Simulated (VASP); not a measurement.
MnPt, 2 atoms in the cell. The structure is tetragonal, space group P4/mmm (No. 123). The conventional cell has a = 2.830 Å, b = 2.830 Å, c = 3.660 Å, α = 90.00°, β = 90.00°, γ = 90.00°. Pt (site symmetry 4/mmm) has 8 Mn at 2.71 Å and 4 Pt at 2.83 Å as nearest neighbours. Around Mn (site symmetry 4/mmm) lie 8 Pt at 2.71 Å and 4 Mn at 2.83 Å. 

| Item | Value |
| --- | --- |
| Program | VASP 6.6.1 |
| Task | relaxation of cell and atoms |
| Functional | PBEsol |
| Dispersion | D3 |
| Potentials or basis | VASP PAW PBE potentials, release 64 (Pt, Mn_pv) |
| Cutoff | 600 eV |
| k mesh | 9 × 9 × 7 |
| Occupations | fermi-dirac, width 0.05 eV |
| Spin | collinear spin, ferromagnetic start |
| Starting moments | [0.0, 4.0] μB |
| Further INCAR settings | ALGO = Normal; EDIFF = 1e-06; IBRION = 2; EDIFFG = -0.02; NSW = 40; ISIF = 3 |

Potentials or basis: VASP PAW PBE potentials, release 64 (Pt, Mn_pv).

Command:

```console
$ cat potpaw_PBE.64/Pt/POTCAR potpaw_PBE.64/Mn_pv/POTCAR > POTCAR
$ mpirun -np 1 vasp_std > vasp.out
```

Hardware: 1 thread of Intel(R) Xeon(R) Platinum 8375C CPU @ 2.90GHz (Ice Lake), with other jobs on the host.

**Question.** How long does it take, and how much memory?

**Answer.** Run time: 4.3 min on 1 thread of Intel(R) Xeon(R) Platinum 8375C CPU @ 2.90GHz (Ice Lake), with other jobs on the host, peak memory 0.23 GiB. Counts: scf iterations 82, k points 60, ion steps 8.
